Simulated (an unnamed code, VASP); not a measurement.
# CuF2 (CuF2 monolayer): VASP beside the unnamed code

One calculation is typed for both programs; each brings its own data sets. How far apart do they land? The cell is taken from a series of runs on this material, whose earlier steps may have relaxed, scaled, displaced or heated it; both programs get it as it stands.

Main program and level: unnamed code; plane waves, with VASP 6.6.1 beside it; LDA, DFT+U.

## Step 1: Starting point

The cell holds 6 atoms: 2 Cu and 4 F. Its edges and angles: a = 3.733 Å, b = 7.466 Å, c = 15.000 Å, α = 90.0°, β = 90.0°, γ = 90.0°. It derives from CuF2. One layer cut from the bulk crystal, unrelaxed. Vacuum lies along c.

## Step 2: unnamed code: single point, LDA, DFT+U, pair 1

The unnamed code runs on its default PAW (the set named soft_2) files.

A single point takes one fixed geometry, so differences don't come from the geometry; what else differs is listed under the comparison.

input.yaml reads:

```yaml
crystal:
  lattice:
    - [3.732798, 0.0, 0.0]
    - [0.0, 7.465596, 0.0]
    - [0.0, 0.0, 15.0]
  atoms:
    - { symbol: Cu, position: [0.0, 0.0, 0.5], spin: 1.0 }
    - { symbol: Cu, position: [0.0, 0.5, 0.5], spin: 1.0 }
    - { symbol: F, position: [0.5, 0.0, 0.5] }
    - { symbol: F, position: [0.5, 0.5, 0.5] }
    - { symbol: F, position: [0.0, 0.25, 0.5] }
    - { symbol: F, position: [0.0, 0.75, 0.5] }
magnetization:
  spin_polarized: true
kpoints:
  mp_grid: { grid: [9, 5, 1] }
hamiltonian:
  xc: lda
  hubbard:
    sites:
      - { species: Cu, l: d, u_eff: 3.0 }
      - { site: 0, l: d, u_eff: 3.0, starting_ns: [{ spin: up, occupation_matrix: cu1_major }, { spin: down, occupation_matrix: cu1_minor }] }
      - { site: 1, l: d, u_eff: 3.0, starting_ns: [{ spin: up, occupation_matrix: cu1_major }, { spin: down, occupation_matrix: cu1_minor }] }
    projectors: ortho-atomic
    occupation_matrices:
      cu1_major:
        matrix:
          - [0.98, 0.0, 0.0, 0.0, 0.0]
          - [0.0, 0.996, 0.0, 0.0, 0.0]
          - [0.0, 0.0, 0.996, 0.0, 0.0]
          - [0.0, 0.0, 0.0, 0.923, 0.0]
          - [0.0, 0.0, 0.0, 0.0, 0.995]
      cu1_minor:
        matrix:
          - [0.977, 0.0, 0.0, 0.0, 0.0]
          - [0.0, 0.997, 0.0, 0.0, 0.0]
          - [0.0, 0.0, 0.997, 0.0, 0.0]
          - [0.0, 0.0, 0.0, 0.427, 0.0]
          - [0.0, 0.0, 0.0, 0.0, 0.995]
scf:
  occupations: { method: fermi_dirac, width: 0.05 }
output:
  eigenvalues: true
```

The run is started by

```bash
$ dft run input.yaml --threads 4 --pin off --max-ram 8192MiB --backend cpu --events-out ev --progress --plain --runs-dir out
```

Numbers of over 12 decimals in the logs are rounded to 6 here.

Output:

```text
Engine: dft, aarch64-unknown-linux-gnu
Pseudopotentials: kind: paw
Pseudopotential: Cu, paw, valence charge 19, recommended cutoff 420 eV (normal), Cu.paw
Pseudopotential: F, paw, valence charge 7, recommended cutoff 420 eV (normal), F.paw
Functional definition: SPW92
  exchange = slater_x
  correlation = pw_c
Crystal: 6 atoms, lattice volume = 418.013 Å³
Basis set: ecut = 420 eV, 8143 PW (Γ)
Bands: 41, of which v1, the nominal top of the filled ones, is band 33 counted from 1 (32 counted from 0)
Symmetry: 16 space group operations
Space group: P4/mmm (ITA 123), of the structure as read, at distance tolerance 7.5e-5 Å
Magnetic group: BNS 123.339 (UNI 999), of the structure as read, at distance tolerance 7.5e-5 Å
k-points: 15 of 45
Non-local potential: Cu, projectors of the file, l = 0: 3, l = 1: 2, l = 2: 3, l = 3: 1
Non-local potential: F, projectors of the file, l = 0: 2, l = 1: 2, l = 2: 1
PAW form: soft (Blöchl's): semilocal exchange-correlation on the pseudo side does not see the compensation charge
PAW frozen core: Cu, regenerated for the run's functional, and the local potential with it (the file was generated under x = pbe(κ = 0.804, μ = 0.219515), c = pbe(β = 0.066725))
PAW frozen core: F, regenerated for the run's functional, and the local potential with it (the file was generated under x = pbe(κ = 0.804, μ = 0.219515), c = pbe(β = 0.066725))
PAW one-centre angular grid: Cu, 590 points (default); XC on 64 Gauss nodes
PAW one-centre angular grid: F, 110 points (default); XC on 64 Gauss nodes
Initial density: superposition of atomic densities (neutral atoms: chi_scale 0, normalization atom)
Starting moments: Σ|m| = 2 μB on 2 of 6 sites
Initial wavefunctions: pseudopotential atomic-orbital guess
Functional: x = slater, c = lda
SCF iter   1: F=—  HF=-16288.019632 eV  |F-HF|=—  |Δ(HF+E_count)|=         —  Δρ=4.70e-2 (↑4.13e-2 ↓4.70e-2)  dr2=2.46e1  dr2_m=4.90e-1  M=1.981 μB ∫|m|=2.108 μB  β_m=1.00  ethr=3.10e-3  ⟨swp⟩=6.5  Hψ=5062  notcnv=0
preconditioner: auto → Resta (q_TF=auto, 2.006 Å⁻¹)  ε∞=2.4  [insulator: Δε(μ)=0.149 eV  Ē_g=10.126 eV  σ=0.050 eV  W_gap=0.63  n_scr=58 (ndim 8)  ℏωp=11.8 eV  f_vac=0.769  D(μ)=0.32/eV (n_scr^D=0)  ε∞_Penn≈2.4  vacuum switching on, ρ_ref=7.4e-3 e/Å³]
spin=Collinear: Resta preconditioning applied to the charge; magnetization (m = ρ↑ − ρ↓) channel mixes plain (no charge-response kernel on spin).
SCF iter   2: F=—  HF=-16282.242971 eV  |F-HF|=—  |Δ(HF+E_count)|=    5.78e0  Δρ=1.61e-2 (↑1.61e-2 ↓1.46e-2)  dr2=1.37e0  dr2_m=4.11e-1  M=1.535 μB ∫|m|=1.613 μB  β_m=0.30  ethr=3.10e-3  ⟨swp⟩=3.0  Hψ=3054  notcnv=0  defer=74
preconditioner: auto → none  [metal: Δε(μ)=0.058 eV  Ē_g=13.321 eV  σ=0.050 eV  W_gap=0.26  n_scr=58 (ndim 8)  ℏωp=12.8 eV  f_vac=0.772  D(μ)=1.30/eV (n_scr^D=2)]
SCF iter   3: F=—  HF=-16281.617013 eV  |F-HF|=—  |Δ(HF+E_count)|=   6.26e-1  Δρ=1.28e-2 (↑1.28e-2 ↓8.82e-3)  dr2=5.63e-1  dr2_m=2.27e-1  M=1.529 μB ∫|m|=1.600 μB  β_m=0.30  ethr=2.07e-3  ⟨swp⟩=2.4  Hψ=2215  notcnv=0  defer=72
SCF iter   4: F=—  HF=-16281.373645 eV  |F-HF|=—  |Δ(HF+E_count)|=   2.43e-1  Δρ=8.85e-3 (↑7.90e-3 ↓8.85e-3)  dr2=5.74e-2  dr2_m=2.21e-1  M=1.432 μB ∫|m|=1.491 μB  β_m=0.30  ethr=8.53e-4  ⟨swp⟩=3.9  Hψ=2405  notcnv=0  defer=68
SCF iter   5: F=—  HF=-16281.382174 eV  |F-HF|=—  |Δ(HF+E_count)|=   8.53e-3  Δρ=6.03e-3 (↑5.29e-3 ↓6.03e-3)  dr2=4.29e-3  dr2_m=1.20e-1  M=1.427 μB ∫|m|=1.480 μB  β_m=0.30  ethr=8.69e-5  ⟨swp⟩=2.1  Hψ=2085  notcnv=0  defer=68
SCF iter   6: F=—  HF=-16281.399042 eV  |F-HF|=—  |Δ(HF+E_count)|=   1.69e-2  Δρ=5.27e-3 (↑3.81e-3 ↓5.27e-3)  dr2=8.97e-3  dr2_m=7.80e-2  M=1.403 μB ∫|m|=1.450 μB  β_m=0.30  ethr=6.49e-6  ⟨swp⟩=2.1  Hψ=1992  notcnv=0  defer=68
SCF iter   7: F=—  HF=-16281.405504 eV  |F-HF|=—  |Δ(HF+E_count)|=   6.46e-3  Δρ=3.14e-3 (↑3.14e-3 ↓2.98e-3)  dr2=1.84e-4  dr2_m=3.59e-2  M=1.410 μB ∫|m|=1.456 μB  β_m=1.00  ethr=6.49e-6  ⟨swp⟩=2.0  Hψ=1910  notcnv=0  defer=68
SCF iter   8: F=—  HF=-16281.408450 eV  |F-HF|=—  |Δ(HF+E_count)|=   2.95e-3  Δρ=5.28e-4 (↑2.64e-4 ↓5.28e-4)  dr2=2.37e-4  dr2_m=5.87e-4  M=1.395 μB ∫|m|=1.437 μB  β_m=0.30  ethr=2.78e-7  ⟨swp⟩=2.2  Hψ=2279  notcnv=0  defer=68
SCF iter   9: F=—  HF=-16281.411194 eV  |F-HF|=—  |Δ(HF+E_count)|=   2.74e-3  Δρ=5.17e-4 (↑3.43e-4 ↓5.17e-4)  dr2=1.12e-4  dr2_m=6.98e-4  M=1.388 μB ∫|m|=1.429 μB  β_m=0.30  ethr=2.78e-7  ⟨swp⟩=2.0  Hψ=1976  notcnv=0  defer=68
Mixer restart at iter 9: flushing history
spin-set hold released at iteration 9 (site moments contracting): the magnetisation degrees of freedom join the quasi-Newton model from the next iteration; the mixer history was flushed
[...]
SCF iter  11: F=—  HF=-16281.415120 eV  |F-HF|=—  |Δ(HF+E_count)|=   2.43e-3  Δρ=9.04e-4 (↑3.12e-4 ↓9.04e-4)  dr2=2.13e-3  dr2_m=9.90e-4  M=1.346 μB ∫|m|=1.382 μB  β_m=0.64  ethr=2.60e-8  ⟨swp⟩=2.5  Hψ=2568  notcnv=0  defer=68
SCF iter  12: F=—  HF=-16281.414762 eV  |F-HF|=—  |Δ(HF+E_count)|=   3.59e-4  Δρ=2.99e-4 (↑2.99e-4 ↓2.55e-4)  dr2=1.04e-5  dr2_m=2.90e-4  M=1.345 μB ∫|m|=1.381 μB  β_m=0.82  ethr=2.60e-8  ⟨swp⟩=3.0  Hψ=2916  notcnv=0  defer=68
SCF iter  13: F=—  HF=-16281.415055 eV  |F-HF|=—  |Δ(HF+E_count)|=   2.93e-4  Δρ=6.91e-5 (↑3.71e-5 ↓6.91e-5)  dr2=2.04e-5  dr2_m=3.59e-6  M=1.320 μB ∫|m|=1.354 μB  β_m=0.89  ethr=1.58e-8  ⟨swp⟩=2.6  Hψ=2298  notcnv=0  defer=68
SCF iter  14: F=—  HF=-16281.415059 eV  |F-HF|=—  |Δ(HF+E_count)|=   3.48e-6  Δρ=5.39e-5 (↑5.39e-5 ↓3.50e-5)  dr2=1.77e-5  dr2_m=9.28e-7  M=1.319 μB ∫|m|=1.352 μB  β_m=0.68  ethr=1.58e-8  ⟨swp⟩=2.0  Hψ=2181  notcnv=0  defer=66
SCF iter  15: F=—  HF=-16281.415053 eV  |F-HF|=—  |Δ(HF+E_count)|=   5.46e-6  Δρ=9.53e-6 (↑6.13e-6 ↓9.53e-6)  dr2=2.05e-7  dr2_m=1.56e-7  M=1.318 μB ∫|m|=1.352 μB  β_m=0.80  ethr=1.58e-8  ⟨swp⟩=2.0  Hψ=1917  notcnv=0  defer=66
iter 16 did not close the SCF: its close was put off for the exchange–correlation potential of the local minority spin (scf_convergence_deferred on its scf_iter line)
SCF iter  16: F=-16281.415053 eV  HF=-16281.415053 eV  |F-HF|=4.58e-8  |Δ(HF+E_count)|=   1.23e-7  Δρ=2.31e-6 (↑1.99e-6 ↓2.31e-6)  dr2=4.87e-8  dr2_m=1.23e-9  M=1.318 μB ∫|m|=1.351 μB  β_m=0.59  ethr=1.52e-10  ⟨swp⟩=10.4  Hψ=4534  notcnv=0
iter 17 met the thresholds in force, and the SCF goes on: an eigenvalue changes by 1.16 meV, over its tolerance of 1.00 meV (output.eigenvalues, Limitations)
SCF iter  17: F=-16281.415053 eV  HF=-16281.415053 eV  |F-HF|=5.57e-10  |Δ(HF+E_count)|=   1.28e-8  Δρ=4.80e-7 (↑3.84e-7 ↓4.80e-7)  dr2=9.09e-10  dr2_m=3.69e-10  M=1.318 μB ∫|m|=1.351 μB  β_m=0.67  ethr=7.37e-11  ⟨swp⟩=1.0  Hψ=3242  notcnv=0
SCF iter  18: F=-16281.415053 eV  HF=-16281.415053 eV  |F-HF|=4.73e-11  |Δ(HF+E_count)|=  1.67e-10  Δρ=1.81e-7 (↑1.05e-7 ↓1.81e-7)  dr2=3.85e-11  dr2_m=6.63e-11  M=1.318 μB ∫|m|=1.351 μB  ethr=1.38e-12  ⟨swp⟩=1.0  Hψ=3208  notcnv=0
SCF 1 converged in 18 iterations: F = -16281.415053 eV  dr2 = 3.85e-11
  greatest PAW one-centre occupation: 1.000 electrons in one spin orbital (limit 2), on the Cu atom at site 1 (counted from 0), in its partial waves of l = 0
SCF converged after 18 iterations
an eigenvalue changed by more than its tolerance at an iteration that met the thresholds in force, so the SCF went on 1 time: the last check found none over its tolerance
Magnetization: 1.3178 μB (33.6589 up, 32.3411 down)
Absolute magnetization: 1.3347 μB (∫|ρ↑−ρ↓|, with the PAW one-centre terms)
Spin contamination: 0.0099 ħ² per cell (⟨S²⟩ above its minimum at these occupations)
Per-site moments (μB) at R_I (Å): [(0.509827, 0.769890), (0.509827, 0.769890), (0.059626, 0.769890), (0.059626, 0.769890), (0.059803, 0.769890), (0.059803, 0.769890)]
Free energy (F): -16281.415053 eV
Harris-Foulkes:  -16281.415053 eV  (|F-HF|=4.73e-11)
Internal energy: -16281.405106 eV  (E = F + TS)
E sigma→0 (E₀):  -16281.410080 eV
Entropy (-TS):   -0.009947 eV (-1.658 meV/atom)
Fermi energy:    -4.854569 eV
--- Per-component energies (eV) ---
  E_band       = -1902.284052
  E_kinetic    = 1406.347870
  E_local      = -41783.594582  (includes V_loc(G=0)·N_el)
  E_nonlocal   = 1093.580007
  E_hartree    = 19596.782857
  E_xc         = -481.580402
  E_vxc        = -623.725913  (∫ρ·V_xc dr)
  E_hubbard    = 1.164478  (on-site DFT+U / exact-exchange correction)
  E_vhub       = -25.525272  (the Hubbard potential's part of the band-sum identity)
  E_paw        = -3932.250040  (= ΣΔE_a)
  E_vpaw       = -1162.940502  (= ΣTr[D̂ρ^β])
  E_aug_tail   = 0.008098  (compensation charges beyond the density's cutoff)
  E_ewald      = 7816.784281
  E_core_change = 1.352327  (= ΣΔE_core)
  E_smearing   = -0.009947  (= −TS)
  E_closure    = -0.000000  (closes the sum)
  Σ components = -16281.415053   (vs F -16281.415053, Δ=0.00e0)
--- Specified on-site occupations, and those of the state reported ---
  electrons in the specified blocks: 18.5660 specified, 18.5695 found
  site 1 (l=d) ↓: largest change of an orbital's occupation 0.0080; electrons 4.3930 specified, 4.4000 found; spectral distance 0.0080
  site 0 (l=d) ↓: largest change of an orbital's occupation 0.0080; electrons 4.3930 specified, 4.4000 found; spectral distance 0.0080
  site 0 (l=d) ↑: largest change of an orbital's occupation 0.0053; electrons 4.8900 specified, 4.8847 found; spectral distance 0.0053
  site 1 (l=d) ↑: largest change of an orbital's occupation 0.0053; electrons 4.8900 specified, 4.8847 found; spectral distance 0.0053
--- Band table (eV; the first three rows and the last of 30) ---
  k-point 0 ↑: bands = [... 29 lower, -7.1027, -7.1026, -6.3024, -6.2709, -6.2265, -0.7694, 1.2683, 1.9786, ... 4 higher]
  k-point 1 ↑: bands = [... 29 lower, -7.0534, -6.9973, -6.3624, -6.3430, -6.3120, -0.5896, 1.3456, 1.4710, ... 4 higher]
  k-point 2 ↑: bands = [... 29 lower, -6.8424, -6.7660, -6.5507, -6.5464, -6.5300, -0.0855, 0.6486, 1.5717, ... 4 higher]
  k-point 14 ↓: bands = [... 29 lower, -6.1424, -6.0056, -6.0044, -3.7401, -3.1548, 2.2928, 2.6265, 2.7314, ... 4 higher]
Occupation matrices written to <dir>
```

It took 13 s on 4 threads of Arm Neoverse V2, shared host; peak memory 0.97 GiB.

(Part 1 of 3 ends here.)

[Lines on the potential files, build, host, timing and source positions are cut from VASP's logs without a mark.]

[Logs are printed without paths, hosts, clocks, repeated set-up lines and the standing remarks that a program may print on its own settings, such as how far it seeks lower states.]

[Hosts, paths, dates, database ids (printed as entryN), source tags and the programs' standing remarks are cut or masked in the printed files.]

[VASP runs that did not converge can be left out without a line of their own.]
